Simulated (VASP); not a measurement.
# SrIr2 (Fd-3m) in VASP: notebook

SrIr2 is run at these levels: PBEsol; tasks: single point.

All numbers are computed with VASP 6.6.1; they aren't measurements. Logs are shortened: lines on timing, memory, paths and dates and some standing lists are left out, and cuts for length are marked.

## (1) The cell of the first run

It takes space group Fd-3m (No. 227, cubic). The conventional cell has a = 7.434 Å, b = 7.434 Å, c = 7.434 Å, α = 90.00°, β = 90.00°, γ = 90.00°. Sr (site symmetry -43m) has 12 Ir at 3.08 Å and 4 Sr at 3.22 Å within 4.1 Å. Within 3.5 Å of Ir (site symmetry -3m) lie 6 Ir at 2.63 Å and 6 Sr at 3.08 Å.

## (2) Single point, PBEsol

Contents of INCAR:

```
SYSTEM = SrIr2
PREC = Accurate ; ENCUT = 520
EDIFF = 1E-6 ; ISMEAR = 1
SIGMA = 0.15 ; LREAL = .FALSE.
LASPH = .TRUE. ; NELM = 100
ALGO = Normal ; ISIF = 2
LWAVE = .FALSE. ; LCHARG = .FALSE.
GGA = PS ; NBANDS = 37
```

Contents of KPOINTS:

```
regular mesh
0
G
  6 6 6
  0 0 0
```

Contents of POSCAR:

```
SrIr2
1.0
    0.0000000000      3.7171341307      3.7171341307
    3.7171341307      0.0000000000      3.7171341307
    3.7171341307      3.7171341307      0.0000000000
Sr Ir
2 4
Direct
    0.0000000000      0.0000000000      0.0000000000
    0.2500000000      0.2500000000      0.2500000000
    0.6250000000      0.6250000000      0.6250000000
    0.1250000000      0.6250000000      0.6250000000
    0.6250000000      0.6250000000      0.1250000000
    0.6250000000      0.1250000000      0.6250000000
```

Potentials or basis: VASP PAW PBE potentials, release 64 (Sr_sv, Ir).

Run with:

```console
$ cat potpaw_PBE.64/Sr_sv/POTCAR potpaw_PBE.64/Ir/POTCAR > POTCAR
$ mpirun -np 1 vasp_std > vasp.out
```

OUTCAR:

```text
SYSTEM = SrIr2
   PREC = Accurate
   ENCUT = 520
   EDIFF = 1E-6
   ISMEAR = 1
   LREAL = .FALSE.
   LASPH = .TRUE.
   NELM = 100
   ISIF = 2
   GGA = PS

 ion  position               nearest neighbor table
   1  0.000  0.000  0.000-   3 3.08   5 3.08   6 3.08   3 3.08   4 3.08   5 3.08   3 3.08   4 3.08
                             6 3.08   4 3.08   5 3.08   6 3.08   2 3.22   2 3.22   2 3.22   2 3.22
   2  0.250  0.250  0.250-   4 3.08   5 3.08   6 3.08   3 3.08   4 3.08   6 3.08   3 3.08   4 3.08
                             5 3.08   3 3.08   5 3.08   6 3.08   1 3.22   1 3.22   1 3.22   1 3.22
   3  0.625  0.625  0.625-   4 2.63   5 2.63   6 2.63   5 2.63   6 2.63   4 2.63   1 3.08   2 3.08
                             1 3.08   2 3.08   1 3.08   2 3.08
   4  0.125  0.625  0.625-   3 2.63   5 2.63   6 2.63   3 2.63   5 2.63   6 2.63   2 3.08   1 3.08
                             1 3.08   2 3.08   2 3.08   1 3.08
   5  0.625  0.625  0.125-   3 2.63   3 2.63   4 2.63   6 2.63   6 2.63   4 2.63   1 3.08   2 3.08
                             1 3.08   2 3.08   1 3.08   2 3.08
   6  0.625  0.125  0.625-   3 2.63   5 2.63   3 2.63   4 2.63   5 2.63   4 2.63   2 3.08   1 3.08
                             2 3.08   2 3.08   1 3.08   1 3.08

  LATTYP: Found a face centered cubic cell.
 ALAT       =     7.4342682614

  Lattice vectors:

 A1 = (   0.0000000000,   3.7171341307,   3.7171341307)
 A2 = (   3.7171341307,   0.0000000000,   3.7171341307)
 A3 = (   3.7171341307,   3.7171341307,   0.0000000000)

Analysis of symmetry for initial positions (statically):
=====================================================================
 Subroutine PRICEL returns:
 Original cell was already a primitive cell.

 Routine SETGRP: Setting up the symmetry group for a
 face centered cubic supercell.

 Subroutine GETGRP returns: Found 48 space group operations
 (whereof 24 operations were pure point group operations)
 out of a pool of 48 trial point group operations.

The static configuration has the point symmetry T_d .
 The point group associated with its full space group is O_h .

Analysis of symmetry for dynamics (positions and initial velocities):
=====================================================================
 Subroutine PRICEL returns:
 Original cell was already a primitive cell.

 Routine SETGRP: Setting up the symmetry group for a
 face centered cubic supercell.

 Subroutine GETGRP returns: Found 48 space group operations
 (whereof 24 operations were pure point group operations)
 out of a pool of 48 trial point group operations.

The dynamic configuration has the point symmetry T_d .
 The point group associated with its full space group is O_h .

 Subroutine INISYM returns: Found 48 space group operations
 (whereof 24 operations are pure point group operations),
 and found     1 'primitive' translations

----------------------------------------------------------------------------------------

                                     Primitive cell

  volume of cell :     102.7199

  direct lattice vectors                    reciprocal lattice vectors
     0.000000000  3.717134131  3.717134131    -0.134512230  0.134512230  0.134512230
     3.717134131  0.000000000  3.717134131     0.134512230 -0.134512230  0.134512230
     3.717134131  3.717134131  0.000000000     0.134512230  0.134512230 -0.134512230

  length of vectors
     5.256821501  5.256821501  5.256821501     0.232982016  0.232982016  0.232982016

  position of ions in fractional coordinates (direct lattice)
     0.000000000  0.000000000  0.000000000
     0.250000000  0.250000000  0.250000000
     0.625000000  0.625000000  0.625000000
     0.125000000  0.625000000  0.625000000
     0.625000000  0.625000000  0.125000000
     0.625000000  0.125000000  0.625000000

  ion indices of the primitive-cell ions
   primitive index   ion index
                 1           1
                 2           2
                 3           3
                 4           4
                 5           5
                 6           6

----------------------------------------------------------------------------------------

 KPOINTS: regular mesh

Automatic generation of k-mesh.
 Grid dimensions read from file:
 generate k-points for:    6    6    6

 Generating k-lattice:

  Cartesian coordinates                     Fractional coordinates (reciprocal lattice)
    -0.022418705  0.022418705  0.022418705     0.166666667  0.000000000  0.000000000
     0.022418705 -0.022418705  0.022418705     0.000000000  0.166666667  0.000000000
     0.022418705  0.022418705 -0.022418705     0.000000000  0.000000000  0.166666667

  Length of vectors
     0.038830336  0.038830336  0.038830336

  Shift w.r.t. Gamma in fractional coordinates (k-lattice)
     0.000000000  0.000000000  0.000000000

 Subroutine IBZKPT returns following result:
 ===========================================

 Found     16 irreducible k-points:

 Following reciprocal coordinates:
            Coordinates               Weight
  0.000000  0.000000  0.000000      1.000000
  0.166667  0.000000  0.000000      8.000000
  0.333333  0.000000  0.000000      8.000000
  0.500000  0.000000  0.000000      4.000000
  0.166667  0.166667  0.000000      6.000000
  0.333333  0.166667  0.000000     24.000000
[... 8 lines left out ...]
 -0.333333  0.333333  0.166667     24.000000
 -0.333333  0.500000  0.166667     12.000000
   k-points           NKPTS =     16   k-points in BZ     NKDIM =     16   number of bands    NBANDS=     37
   number of dos      NEDOS =    301   number of ions     NIONS =      6
   total plane-waves  NPLWV =  64000
   dimension x,y,z NGX =    40 NGY =   40 NGZ =   40
   dimension x,y,z NGXF=    80 NGYF=   80 NGZF=   80
   ions per type =               2   4
   NGX,Y,Z   is equivalent  to a cutoff of  12.65, 12.65, 12.65 a.u.
   NGXF,Y,Z  is equivalent  to a cutoff of  25.30, 25.30, 25.30 a.u.
 SYSTEM =  SrIr2
   PREC   = accura    normal or accurate (medium, high low for compatibility)
   ISTART =      0    job   : 0-new  1-cont  2-samecut
   ICHARG =      2    charge: 1-file 2-atom 10-const
   ISPIN  =      1    spin polarized calculation?
   LNONCOLLINEAR =      F non collinear calculations
   LSORBIT =      F    spin-orbit coupling
   LASPH  =      T    aspherical Exc in radial PAW
   ENCUT  =  520.0 eV  38.22 Ry    6.18 a.u.   9.77  9.77  9.77*2*pi/ulx,y,z
   NELM   =    100;   NELMIN=  2; NELMDL= -5     # of ELM steps
   EDIFF  = 0.1E-05   stopping-criterion for ELM
   LREAL  =      F    real-space projection
   EDIFFG = 0.1E-04   stopping-criterion for IOM
   NSW    =      0    number of steps for IOM
   IBRION =     -1    ionic relax: 0-MD 1-quasi-New 2-CG
   NFREE  =      0    steps in history (QN), initial steepest desc. (CG)
   ISIF   =      2    stress and relaxation
   ISYM   =      2    0-nonsym 1-usesym 2-fastsym
   POTIM  = 0.5000    time-step for ionic-motion
   TEBEG  =    0.0;   TEEND  =   0.0 temperature during run
   PSTRESS=    0.0 pullay stress
   NELECT =      56.0000    total number of electrons
   NUPDOWN=      -1.0000    fix difference up-down
   EMIN   =  10.00;   EMAX   =-10.00  energy-range for DOS
   EFERMI =   0.00;   METHOD = LEGACY
   ISMEAR =     1;   SIGMA  =   0.15  broadening in eV -4-tet -1-fermi 0-gaus
   EFERMI_NEDOS =   21; number of points for ismear=-14 and -15
   IALGO  =     38    algorithm
   IMIX   =      4    mixing-type and parameters
     AMIX     =   0.40;   BMIX     =  1.00
     AMIX_MAG =   1.60;   BMIX_MAG =  1.00
  volume/ion in A,a.u.               =      17.12       115.53
  Fermi-wavevector in a.u.,A,eV,Ry     =   1.337373  2.527269 24.334932  1.788567
  Thomas-Fermi vector in A             =   2.465927
   LORBIT       =      0    0 simple, 1 ext, 2 COOP (PROOUT), +10 PAW based schemes
   GGA     = PS    functional components
   LHFCALC =     F    Hartree Fock is set to
   AEXX    =    0.0000 exact exchange contribution
   IVDW    =     0    specifies the selected vdW correction
   LEPSILON=     F    determine dielectric tensor
   LRPA    =     F    only Hartree local field effects (RPA)
 non-spin polarized calculation
 Methfessel and Paxton  Order N= 1 SIGMA  =   0.15
  energy-cutoff  :      520.00
  volume of cell :      102.72
 maximum number of plane-waves:      2788
   NGX = 19   NGY = 19   NGZ = 19

 number of electron      55.9999996 magnetization

 Free energy of the ion-electron system (eV)
  ---------------------------------------------------
  ext. energy  EPLUGINS =         0.00000000
  ---------------------------------------------------
  free energy    TOTEN  =       -43.88749434 eV

  energy without entropy =      -43.88355947  energy(sigma->0) =      -43.88618272

 E-fermi :   7.0084     XC(G=0): -12.5753

 val. band max:        6.9825612306   @ k =   0.3333   0.1667   0.0000
 cond. band min:       7.0483216545   @ k =   0.5000   0.3333   0.1667
 fundamental gap:      0.0657604238
 Fermi energy:         7.0084290041

 k-point     1 :       0.0000    0.0000    0.0000
  band No.  band energies     occupation
      1     -26.8278      2.00000
      2     -26.5080      2.00000
      3      -9.4141      2.00000
      4      -9.4141      2.00000
      5      -9.4141      2.00000
      6      -8.6752      2.00000
[... 29 lines left out ...]
     36      12.0041      0.00000
     37      12.0041      0.00000

 k-point     2 :       0.1667    0.0000    0.0000
  band No.  band energies     occupation
      1     -26.8110      2.00000
      2     -26.5243      2.00000
      3      -9.4248      2.00000
      4      -9.4248      2.00000
      5      -9.4031      2.00000
      6      -8.7174      2.00000
[... 29 lines left out ...]
     36      11.7497      0.00000
     37      11.7497      0.00000

 k-point     3 :       0.3333    0.0000    0.0000
  band No.  band energies     occupation
      1     -26.7707      2.00000
      2     -26.5637      2.00000
      3      -9.4629      2.00000
      4      -9.4439      2.00000
      5      -9.4439      2.00000
      6      -8.6963      2.00000
[... 29 lines left out ...]
     36      11.4746      0.00000
     37      11.4746      0.00000

 k-point     4 :       0.5000    0.0000    0.0000
  band No.  band energies     occupation
      1     -26.7437      2.00000
      2     -26.5903      2.00000
      3      -9.5242      2.00000
      4      -9.4524      2.00000
      5      -9.4524      2.00000
      6      -8.6433      2.00000
[... 29 lines left out ...]
     36      11.3931      0.00000
     37      11.3931      0.00000
[... 363 lines left out ...]
      1     -26.7343      2.00000
      2     -26.5995      2.00000
      3      -9.5969      2.00000
      4      -9.5108      2.00000
      5      -9.2138      2.00000
      6      -8.8984      2.00000
[... 29 lines left out ...]
     36      11.4171      0.00000
     37      11.6154      0.00000

 k-point    15 :      -0.3333    0.3333    0.1667
  band No.  band energies     occupation
      1     -26.7051      2.00000
      2     -26.6284      2.00000
      3      -9.6385      2.00000
      4      -9.5326      2.00000
      5      -9.1832      2.00000
      6      -8.9113      2.00000
[... 29 lines left out ...]
     36      11.5584      0.00000
     37      12.7370      0.00000

 k-point    16 :      -0.3333    0.5000    0.1667
  band No.  band energies     occupation
      1     -26.6667      2.00000
      2     -26.6667      2.00000
      3      -9.5945      2.00000
      4      -9.5945      2.00000
      5      -9.0536      2.00000
      6      -9.0536      2.00000
[... 29 lines left out ...]
     36      11.6878      0.00000
     37      12.8671      0.00000

------------------------ aborting loop because EDIFF is reached ----------------------------------------

  FORCE on cell =-STRESS in cart. coord.  units (eV):
  Direction    XX          YY          ZZ          XY          YZ          ZX
  --------------------------------------------------------------------------------------
  -------------------------------------------------------------------------------------
  Total       11.1486004     11.1486004     11.1486004     -0.0000000     -0.0000000     -0.0000000
  in kB      173.8906522    173.8906522    173.8906522     -0.0000000     -0.0000000     -0.0000000
  external PRESSURE =     173.8906522 kB  Pullay stress =       0.0000000 kB

 VOLUME and BASIS-vectors are now :
 -----------------------------------------------------------------------------
  energy-cutoff  :      520.00
  volume of cell :      102.72
      direct lattice vectors                 reciprocal lattice vectors
     0.000000000  3.717134131  3.717134131    -0.134512230  0.134512230  0.134512230
     3.717134131  0.000000000  3.717134131     0.134512230 -0.134512230  0.134512230
     3.717134131  3.717134131  0.000000000     0.134512230  0.134512230 -0.134512230

 POSITION                                       TOTAL-FORCE (eV/Angst)
 -----------------------------------------------------------------------------------
      0.00000      0.00000      0.00000        -0.000000     -0.000000     -0.000000
      1.85857      1.85857      1.85857         0.000000      0.000000      0.000000
      4.64642      4.64642      4.64642         0.000000     -0.000000      0.000000
      4.64642      2.78785      2.78785         0.000000     -0.000000     -0.000000
      2.78785      2.78785      4.64642         0.000000     -0.000000      0.000000
      2.78785      4.64642      2.78785         0.000000     -0.000000      0.000000
 -----------------------------------------------------------------------------------
    total drift:                                0.000000      0.000000      0.000000

  FREE ENERGIE OF THE ION-ELECTRON SYSTEM (eV)
  ---------------------------------------------------
  free  energy   TOTEN  =       -43.8874943435 eV

  energy  without entropy=      -43.8835594680  energy(sigma->0) =      -43.88618272
```

It took 2.1 min on 1 thread of Intel Xeon 8259CL, shared host; peak memory 0.26 GiB.

Results:

* Free energy: -43.8875 eV
* Pressure: 17.4 GPa
* Band gap on the k mesh: zero (bands 28 and 29 overlap by 0.95 eV)

Levels at points of the mesh, in eV from the Fermi level:
| k point | band 24 | band 25 | band 26 | band 27 | band 28 | band 29 | band 30 | band 31 | band 32 | band 33 |
| --- | --- | --- | --- | --- | --- | --- | --- | --- | --- | --- |
| (0.00, 0.00, 0.00) | -0.30 | -0.22 | -0.22 | 0.63 | 0.63 | 1.37 | 1.45 | 1.45 | 1.45 | 2.70 |
| (0.50, 0.00, 0.00) | -1.89 | -0.48 | -0.48 | -0.44 | 0.04 | 0.04 | 2.07 | 2.60 | 2.60 | 2.70 |
| (0.50, 0.50, 0.00) | -2.29 | -1.74 | -1.74 | -0.34 | -0.34 | -0.21 | -0.21 | 2.04 | 2.04 | 4.49 |

Caveat: the cell stands under pressure; the PAW data sets were made with another functional, which shifts forces and pressure a little; spin-orbit coupling is left out, which moves the levels of the heavy elements.

## (3) Single point, PBEsol

This run uses another cell than the first one, of 17.60 Å³/atom.

Contents of INCAR:

```
SYSTEM = SrIr2
ALGO = Normal
EDIFF = 1E-7
ENCUT = 520
GGA = PS
ISIF = 2
ISMEAR = 1
LASPH = .TRUE.
LCHARG = .FALSE.
LREAL = .FALSE.
LWAVE = .FALSE.
NBANDS = 37
NELM = 100
PREC = Accurate
SIGMA = 0.15
```

Contents of KPOINTS:

```
k-points
0
G
  6 6 6
  0 0 0
```

POSCAR, as its differences from that of step 2:

```diff
@@ -2,5 +2,5 @@
 1.0
-    0.0000000000      3.7171341307      3.7171341307
-    3.7171341307      0.0000000000      3.7171341307
-    3.7171341307      3.7171341307      0.0000000000
+    0.0000000000      3.7512381837      3.7512381837
+    3.7512381837      0.0000000000      3.7512381837
+    3.7512381837      3.7512381837      0.0000000000
 Sr Ir
```

Potentials or basis: VASP PAW PBE potentials, release 64 (Sr_sv, Ir).

Run with:

```console
$ cat potpaw_PBE.64/Sr_sv/POTCAR potpaw_PBE.64/Ir/POTCAR > POTCAR
$ mpirun -np 1 vasp_std > vasp.out
```

It took 2.8 min on 1 thread of Intel Xeon 8259CL, shared host; peak memory 0.26 GiB.

It converged, with:

| Property | Result |
| --- | --- |
| Free energy | -44.1397 eV |
| Pressure | 11.0 GPa |
| Band gap on the k mesh | zero (bands 28 and 29 overlap by 0.93 eV) |

Levels at points of the mesh, in eV from the Fermi level:
```tsv
k point	band 25	band 26	band 27	band 28	band 29	band 30	band 31	band 32
(0.00, 0.00, 0.00)	-0.21	-0.21	0.70	0.70	1.32	1.43	1.43	1.43
(0.50, 0.00, 0.00)	-0.46	-0.46	-0.41	0.04	0.04	2.02	2.58	2.60
(0.50, 0.50, 0.00)	-1.70	-1.70	-0.33	-0.33	-0.20	-0.20	1.99	1.99
```

Caveat: the cell stands under pressure; the PAW data sets were made with another functional, which shifts forces and pressure a little; spin-orbit coupling is left out, which moves the levels of the heavy elements.

[end of part 1 of 2]

The gap in the log of VASP goes by the Fermi energy; the results here count the filled bands.